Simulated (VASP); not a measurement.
# ZrTaC2 in VASP: further runs

ZrTaC2 is run at these levels: PBEsol; tasks: single point.

Program: VASP 6.6.1. These are calculated values, not measurements. Logs are shortened: lines on timing, memory, paths and dates and some standing lists are left out, and cuts for length are marked.

## (1) The cell of the first run

The structure is trigonal, space group R-3m (No. 166). Conventional cell: a = 3.233 Å, b = 3.233 Å, c = 15.919 Å, α = 90.00°, β = 90.00°, γ = 120.00°. Within 3.1 Å of Zr (site symmetry -3m) lie 6 C at 2.33 Å. Ta (site symmetry -3m) has 6 C at 2.25 Å within 3.0 Å. C (site symmetry 3m) has 3 Ta at 2.25 Å and 3 Zr at 2.33 Å within 3.0 Å.

## (2) Single point, PBEsol

The input, INCAR:

```
PREC = Accurate
ENCUT = 520
EDIFF = 1E-6
ISMEAR = -1
SIGMA = 0.1
LREAL = False
LASPH = True
NELM = 80
ALGO = Normal
ISIF = 2
LWAVE = False
LCHARG = True
GGA = PS
LELF = True
LVHAR = True
NBANDS = 24
```

The input, KPOINTS:

```
regular mesh
0
Gamma
  12 12 12
```

The input, POSCAR:

```
ZrTaC2
1.0
    1.6162758800      0.9331573200      5.3064719000
   -1.6162758800      0.9331573200      5.3064719000
    0.0000000000     -1.8663146300      5.3064719000
Zr Ta C
1 1 2
Direct
    0.0000000000      0.0000000000      0.0000000000
    0.5000000000      0.5000000000      0.5000000000
    0.7547232300      0.7547232300      0.7547232300
    0.2452767700      0.2452767700      0.2452767700
```

Potentials or basis: VASP PAW PBE potentials, release 64 (Zr_sv, Ta_pv, C).

Run with:

```bash
$ cat potpaw_PBE.64/Zr_sv/POTCAR potpaw_PBE.64/Ta_pv/POTCAR potpaw_PBE.64/C/POTCAR > POTCAR
$ mpirun -np 1 vasp_std > vasp.out
```

OUTCAR:

```text
PREC = Accurate
   ENCUT = 520
   EDIFF = 1E-6
   ISMEAR = -1
   LREAL = False
   LASPH = True
   NELM = 80
   ISIF = 2
   GGA = PS

 ion  position               nearest neighbor table
   1  0.000  0.000  0.000-   3 2.33   3 2.33   4 2.33   4 2.33   3 2.33   4 2.33   2 3.24   2 3.24
                             2 3.24   2 3.24   2 3.24   2 3.24
   2  0.500  0.500  0.500-   4 2.25   4 2.25   3 2.25   3 2.25   4 2.25   3 2.25   1 3.24   1 3.24
                             1 3.24   1 3.24   1 3.24   1 3.24
   3  0.755  0.755  0.755-   2 2.25   2 2.25   2 2.25   1 2.33   1 2.33   1 2.33
   4  0.245  0.245  0.245-   2 2.25   2 2.25   2 2.25   1 2.33   1 2.33   1 2.33

  LATTYP: Found a trigonal (rhomboedric) cell.
 ALAT       =     5.6251021617
 COS(alpha) =     0.8348798204

  Lattice vectors:

 A1 = (   1.6162758800,   0.9331573200,   5.3064719000)
 A2 = (  -1.6162758800,   0.9331573200,   5.3064719000)
 A3 = (   0.0000000000,  -1.8663146300,   5.3064719000)

Analysis of symmetry for initial positions (statically):
=====================================================================
 Subroutine PRICEL returns:
 Original cell was already a primitive cell.

 Routine SETGRP: Setting up the symmetry group for a
 trigonal (rhombohedral) supercell.

 Subroutine GETGRP returns: Found 12 space group operations
 (whereof 12 operations were pure point group operations)
 out of a pool of 12 trial point group operations.

The static configuration has the point symmetry D_3d.

Analysis of symmetry for dynamics (positions and initial velocities):
=====================================================================
 Subroutine PRICEL returns:
 Original cell was already a primitive cell.

 Routine SETGRP: Setting up the symmetry group for a
 trigonal (rhombohedral) supercell.

 Subroutine GETGRP returns: Found 12 space group operations
 (whereof 12 operations were pure point group operations)
 out of a pool of 12 trial point group operations.

The dynamic configuration has the point symmetry D_3d.

 Subroutine INISYM returns: Found 12 space group operations
 (whereof 12 operations are pure point group operations),
 and found     1 'primitive' translations

----------------------------------------------------------------------------------------

                                     Primitive cell

  volume of cell :      48.0206

  direct lattice vectors                    reciprocal lattice vectors
     1.616275880  0.933157320  5.306471900     0.309353129  0.178605112  0.062816376
    -1.616275880  0.933157320  5.306471900    -0.309353129  0.178605112  0.062816376
     0.000000000 -1.866314630  5.306471900     0.000000000 -0.357210223  0.062816376

  length of vectors
     5.625102162  5.625102162  5.625102161     0.362691385  0.362691385  0.362691385

  position of ions in fractional coordinates (direct lattice)
     0.000000000  0.000000000  0.000000000
     0.500000000  0.500000000  0.500000000
     0.754723230  0.754723230  0.754723230
     0.245276770  0.245276770  0.245276770

  ion indices of the primitive-cell ions
   primitive index   ion index
                 1           1
                 2           2
                 3           3
                 4           4

----------------------------------------------------------------------------------------

 KPOINTS: regular mesh

Automatic generation of k-mesh.
 Grid dimensions read from file:
 generate k-points for:   12   12   12

 Generating k-lattice:

  Cartesian coordinates                     Fractional coordinates (reciprocal lattice)
     0.025779427  0.014883759  0.005234698     0.083333333  0.000000000  0.000000000
    -0.025779427  0.014883759  0.005234698     0.000000000  0.083333333  0.000000000
     0.000000000 -0.029767519  0.005234698    -0.000000000 -0.000000000  0.083333333

  Length of vectors
     0.030224282  0.030224282  0.030224282

  Shift w.r.t. Gamma in fractional coordinates (k-lattice)
     0.000000000  0.000000000  0.000000000

 Subroutine IBZKPT returns following result:
 ===========================================

 Found    189 irreducible k-points:

 Following reciprocal coordinates:
            Coordinates               Weight
  0.000000  0.000000  0.000000      1.000000
  0.083333 -0.000000  0.000000      6.000000
  0.166667 -0.000000  0.000000      6.000000
  0.250000 -0.000000 -0.000000      6.000000
  0.333333  0.000000  0.000000      6.000000
  0.416667 -0.000000 -0.000000      6.000000
[... 16 lines left out ...]
  0.500000  0.166667 -0.000000     12.000000
 -0.416667  0.166667  0.000000     12.000000
 [... further k-points ...]
   k-points           NKPTS =    189   k-points in BZ     NKDIM =    189   number of bands    NBANDS=     24
   number of dos      NEDOS =    301   number of ions     NIONS =      4
   total plane-waves  NPLWV =  74088
   dimension x,y,z NGX =    42 NGY =   42 NGZ =   42
   dimension x,y,z NGXF=    84 NGYF=   84 NGZF=   84
   ions per type =               1   1   2
   NGX,Y,Z   is equivalent  to a cutoff of  12.41, 12.41, 12.41 a.u.
   NGXF,Y,Z  is equivalent  to a cutoff of  24.83, 24.83, 24.83 a.u.
 SYSTEM =  unknown system
   PREC   = accura    normal or accurate (medium, high low for compatibility)
   ISTART =      0    job   : 0-new  1-cont  2-samecut
   ICHARG =      2    charge: 1-file 2-atom 10-const
   ISPIN  =      1    spin polarized calculation?
   LNONCOLLINEAR =      F non collinear calculations
   LSORBIT =      F    spin-orbit coupling
   LASPH  =      T    aspherical Exc in radial PAW
   ENCUT  =  520.0 eV  38.22 Ry    6.18 a.u.  10.46 10.46 10.46*2*pi/ulx,y,z
   NELM   =     80;   NELMIN=  2; NELMDL= -5     # of ELM steps
   EDIFF  = 0.1E-05   stopping-criterion for ELM
   LREAL  =      F    real-space projection
[... 7 lines left out ...]
   TEBEG  =    0.0;   TEEND  =   0.0 temperature during run
   PSTRESS=    0.0 pullay stress
   NELECT =      31.0000    total number of electrons
   NUPDOWN=      -1.0000    fix difference up-down
   EMIN   =  10.00;   EMAX   =-10.00  energy-range for DOS
   EFERMI =   0.00;   METHOD = LEGACY
   ISMEAR =    -1;   SIGMA  =   0.10  broadening in eV -4-tet -1-fermi 0-gaus
   EFERMI_NEDOS =   21; number of points for ismear=-14 and -15
   IALGO  =     38    algorithm
   IMIX   =      4    mixing-type and parameters
     AMIX     =   0.40;   BMIX     =  1.00
     AMIX_MAG =   1.60;   BMIX_MAG =  1.00
  volume/ion in A,a.u.               =      12.01        81.01
  Fermi-wavevector in a.u.,A,eV,Ry     =   1.414880  2.673735 27.237300  2.001885
  Thomas-Fermi vector in A             =   2.536376
   LORBIT       =      0    0 simple, 1 ext, 2 COOP (PROOUT), +10 PAW based schemes
   GGA     = PS    functional components
   LHFCALC =     F    Hartree Fock is set to
   AEXX    =    0.0000 exact exchange contribution
   IVDW    =     0    specifies the selected vdW correction
   LEPSILON=     F    determine dielectric tensor
   LRPA    =     F    only Hartree local field effects (RPA)
 non-spin polarized calculation
  energy-cutoff  :      520.00
  volume of cell :       48.02
 maximum number of plane-waves:      1313
 NGX is ok and might be reduce to    42
   NGX = 21   NGY = 21   NGZ = 21

 number of electron      30.9999999 magnetization

 Free energy of the ion-electron system (eV)
  ---------------------------------------------------
  ext. energy  EPLUGINS =         0.00000000
  ---------------------------------------------------
  free energy    TOTEN  =       -44.30059345 eV

  energy without entropy =      -44.26374438  energy(sigma->0) =      -44.28216891

 E-fermi :   9.1178     XC(G=0): -12.7817

 val. band max:        9.1129117041   @ k =  -0.2500  -0.4167   0.1667
 cond. band min:       9.1238369386   @ k =   0.5000   0.3333  -0.0000
 fundamental gap:      0.0109252346
 Fermi energy:         9.1177558921

 k-point     1 :       0.0000    0.0000    0.0000
  band No.  band energies     occupation
      1     -39.4421      2.00000
      2     -25.9085      2.00000
      3     -25.6988      2.00000
      4     -25.6988      2.00000
      5     -17.7253      2.00000
      6     -17.1999      2.00000
[... 16 lines left out ...]
     23      13.3637      0.00000
     24      14.9132      0.00000

 k-point     2 :       0.0833   -0.0000    0.0000
  band No.  band energies     occupation
      1     -39.4358      2.00000
      2     -25.9029      2.00000
      3     -25.7279      2.00000
      4     -25.7054      2.00000
      5     -17.7156      2.00000
      6     -17.2597      2.00000
[... 16 lines left out ...]
     23      13.2104      0.00000
     24      15.5916      0.00000

 k-point     3 :       0.1667   -0.0000    0.0000
  band No.  band energies     occupation
      1     -39.4184      2.00000
      2     -25.8877      2.00000
      3     -25.8066      2.00000
      4     -25.7234      2.00000
      5     -17.6891      2.00000
      6     -17.4198      2.00000
[... 16 lines left out ...]
     23      13.7826      0.00000
     24      16.5188      0.00000

 k-point     4 :       0.2500   -0.0000   -0.0000
  band No.  band energies     occupation
      1     -39.3944      2.00000
      2     -25.9126      2.00000
      3     -25.8665      2.00000
      4     -25.7480      2.00000
      5     -17.6554      2.00000
      6     -17.6281      2.00000
[... 16 lines left out ...]
     23      15.1466      0.00000
     24      15.7859      0.00000

 k-point     5 :       0.3333    0.0000    0.0000
  band No.  band energies     occupation
      1     -39.3704      2.00000
      2     -26.0161      2.00000
      3     -25.8457      2.00000
      4     -25.7724      2.00000
      5     -17.8361      2.00000
      6     -17.6138      2.00000
[... 16 lines left out ...]
     23      15.4224      0.00000
     24      16.1737      0.00000

 k-point     6 :       0.4167   -0.0000   -0.0000
  band No.  band energies     occupation
      1     -39.3527      2.00000
      2     -26.0907      2.00000
      3     -25.8304      2.00000
      4     -25.7901      2.00000
      5     -17.9810      2.00000
      6     -17.5860      2.00000
[... 16 lines left out ...]
     23      16.2370      0.00000
     24      16.5516      0.00000
[... 379 lines left out ...]
 k-point    21 :       0.3333    0.1667   -0.0000
  band No.  band energies     occupation
      1     -39.3824      2.00000
      2     -25.9448      2.00000
      3     -25.8565      2.00000
      4     -25.7811      2.00000
      5     -17.6918      2.00000
      6     -17.6334      2.00000
[... 16 lines left out ...]
     23      15.0321      0.00000
     24      16.3706      0.00000

 k-point    22 :       0.4167    0.1667   -0.0000
  band No.  band energies     occupation
      1     -39.3615      2.00000
      2     -26.0154      2.00000
      3     -25.8393      2.00000
      4     -25.8212      2.00000
      5     -17.8295      2.00000
      6     -17.5994      2.00000
[... 16 lines left out ...]
     23      15.0875      0.00000
     24      16.8164      0.00000

 k-point    23 :       0.5000    0.1667   -0.0000
  band No.  band energies     occupation
      1     -39.3462      2.00000
      2     -26.0650      2.00000
      3     -25.8531      2.00000
      4     -25.8255      2.00000
      5     -17.9266      2.00000
      6     -17.5728      2.00000
[... 16 lines left out ...]
     23      16.2382      0.00000
     24      16.3285      0.00000

 k-point    24 :      -0.4167    0.1667    0.0000
  band No.  band energies     occupation
      1     -39.3405      2.00000
      2     -26.0827      2.00000
      3     -25.8645      2.00000
      4     -25.8212      2.00000
      5     -17.9620      2.00000
      6     -17.5621      2.00000
[... 16 lines left out ...]
     23      15.5498      0.00000
     24      17.0257      0.00000

 [... further k-points ...]

------------------------ aborting loop because EDIFF is reached ----------------------------------------

  FORCE on cell =-STRESS in cart. coord.  units (eV):
  Direction    XX          YY          ZZ          XY          YZ          ZX
  --------------------------------------------------------------------------------------
  -------------------------------------------------------------------------------------
  Total       -1.6752154     -1.6752154     -1.6383274      0.0000000     -0.0000000      0.0000000
  in kB      -55.8925279    -55.8925281    -54.6617825      0.0000000     -0.0000000      0.0000000
  external PRESSURE =     -55.4822795 kB  Pullay stress =       0.0000000 kB

 VOLUME and BASIS-vectors are now :
 -----------------------------------------------------------------------------
  energy-cutoff  :      520.00
  volume of cell :       48.02
      direct lattice vectors                 reciprocal lattice vectors
     1.616275880  0.933157320  5.306471900     0.309353129  0.178605112  0.062816376
    -1.616275880  0.933157320  5.306471900    -0.309353129  0.178605112  0.062816376
     0.000000000 -1.866314630  5.306471900     0.000000000 -0.357210223  0.062816376

 POSITION                                       TOTAL-FORCE (eV/Angst)
 -----------------------------------------------------------------------------------
      0.00000      0.00000      0.00000        -0.000000      0.000000      0.000000
      0.00000      0.00000      7.95971         0.000000      0.000000      0.000000
      0.00000      0.00000     12.01475        -0.000000     -0.000000     -0.029212
      0.00000      0.00000      3.90466        -0.000000      0.000000      0.029212
 -----------------------------------------------------------------------------------
    total drift:                                0.000000      0.000000     -0.000000

  FREE ENERGIE OF THE ION-ELECTRON SYSTEM (eV)
  ---------------------------------------------------
  free  energy   TOTEN  =       -44.3005934453 eV

  energy  without entropy=      -44.2637443826  energy(sigma->0) =      -44.28216891
```

It took 12 min on 1 thread of Intel Xeon 8259CL, shared host; peak memory 0.43 GiB.

Results:

```
Free energy            : -44.3006 eV
Pressure               : -5.5 GPa
Largest force          : 0.029 eV/Å
Band gap on the k mesh : zero (an odd number of electrons rules out a gap without spin polarisation)
```

Forces on the atoms (eV/Å):
```
Zr   0.000  0.000  0.000
Ta   0.000  0.000  0.000
C    0.000  0.000 -0.029
C    0.000  0.000  0.029
```

Stress tensor (GPa, compression positive):
```
-5.59  0.00  0.00
 0.00 -5.59  0.00
 0.00  0.00 -5.47
```

Levels at points of the mesh, in eV from the Fermi level:
| k point | band 12 | band 13 | band 14 | band 15 | band 16 | band 17 | band 18 | band 19 | band 20 | band 21 |
| --- | --- | --- | --- | --- | --- | --- | --- | --- | --- | --- |
| (0.00, 0.00, 0.00) | -4.40 | -0.31 | -0.31 | -0.31 | 0.15 | 0.16 | 0.16 | 1.63 | 1.63 | 3.54 |
| (0.50, 0.00, 0.00) | -3.84 | -3.66 | -3.33 | -2.74 | 0.26 | 0.58 | 3.25 | 3.67 | 4.70 | 5.16 |
| (0.50, 0.50, 0.00) | -4.34 | -3.43 | -3.22 | -0.97 | -0.93 | 2.96 | 3.30 | 3.65 | 3.94 | 4.99 |
| (0.50, 0.50, 0.50) | -3.65 | -3.65 | -2.41 | -2.41 | 0.78 | 0.78 | 1.68 | 1.79 | 1.91 | 1.91 |

Caveat: the cell stands under tension; the PAW data sets were made with another functional, which shifts forces and pressure a little; spin-orbit coupling is left out, which moves the levels of the heavy elements.

## (3) Single point, PBEsol

The input, INCAR:

```
SYSTEM = ZrTaC2
ALGO = Normal
EDIFF = 1E-7
ENCUT = 520
GGA = PS
ISIF = 2
ISMEAR = -1
LASPH = .TRUE.
LCHARG = .FALSE.
LREAL = .FALSE.
LWAVE = .FALSE.
NBANDS = 24
NELM = 100
PREC = Accurate
SIGMA = 0.1
```

The input, KPOINTS:

```
k-points
0
G
  12 12 12
  0 0 0
```

The input, POSCAR:

```
ZrTaC2
1.0
    1.5850777339      0.8985435811      5.2937247340
   -1.6474740261      0.9147063399      5.3098874928
   -0.0172007864     -1.8928469895      5.3158034732
Zr Ta C
1 1 2
Direct
    0.0000000000      0.0000000000      0.0000000000
    0.5000000000      0.5000000000      0.5000000000
    0.7547232300      0.7547232300      0.7547232300
    0.2452767700      0.2452767700      0.2452767700
```

Potentials or basis: VASP PAW PBE potentials, release 64 (Zr_sv, Ta_pv, C).

Run with:

```bash
$ cat potpaw_PBE.64/Zr_sv/POTCAR potpaw_PBE.64/Ta_pv/POTCAR potpaw_PBE.64/C/POTCAR > POTCAR
$ mpirun -np 1 vasp_std > vasp.out
```

Run time: 56 min. Hardware: 1 thread of Oxide Virtual Turin-like, shared host; peak memory 1.1 GiB.

It converged, with:

* Free energy: -44.2901 eV
* Pressure: -5.4 GPa
* Largest force: 0.035 eV/Å
* Band gap on the k mesh: zero (an odd number of electrons rules out a gap without spin polarisation)

Forces on the atoms (eV/Å):
```
Zr   0.000  0.000  0.000
Ta   0.000  0.000  0.000
C   -0.010 -0.014 -0.031
C    0.010  0.014  0.031
```

Stress tensor (GPa, compression positive):
```
-5.15  2.33  2.55
 2.33 -5.81  2.22
 2.55  2.22 -5.35
```

Levels at points of the mesh, in eV from the Fermi level:
| k point | band 11 | band 12 | band 13 | band 14 | band 15 | band 16 | band 17 | band 18 | band 19 | band 20 |
| --- | --- | --- | --- | --- | --- | --- | --- | --- | --- | --- |
| (0.00, 0.00, 0.00) | -4.44 | -4.38 | -0.37 | -0.36 | -0.21 | 0.12 | 0.13 | 0.21 | 1.54 | 1.70 |
| (0.50, 0.00, 0.00) | -4.94 | -3.83 | -3.62 | -3.34 | -2.77 | 0.21 | 0.52 | 3.27 | 3.68 | 4.71 |
| (0.00, 0.50, 0.00) | -4.97 | -3.85 | -3.69 | -3.29 | -2.70 | 0.28 | 0.59 | 3.22 | 3.67 | 4.67 |
| (0.50, 0.50, 0.00) | -4.42 | -4.37 | -3.48 | -3.21 | -0.98 | -0.86 | 2.94 | 3.34 | 3.63 | 4.00 |
| (0.00, 0.00, 0.50) | -4.98 | -3.84 | -3.68 | -3.36 | -2.76 | 0.29 | 0.62 | 3.23 | 3.70 | 4.68 |
| (0.50, 0.00, 0.50) | -4.39 | -4.29 | -3.48 | -3.21 | -0.95 | -0.89 | 2.93 | 3.30 | 3.63 | 3.93 |
| (0.00, 0.50, 0.50) | -4.39 | -4.33 | -3.32 | -3.24 | -1.03 | -0.99 | 2.98 | 3.26 | 3.67 | 3.92 |
| (0.50, 0.50, 0.50) | -3.68 | -3.68 | -3.61 | -2.45 | -2.38 | 0.75 | 0.81 | 1.68 | 1.79 | 1.87 |

Caveat: the cell stands under tension; the PAW data sets were made with another functional, which shifts forces and pressure a little; spin-orbit coupling is left out, which moves the levels of the heavy elements.

[end of part 1 of 2]
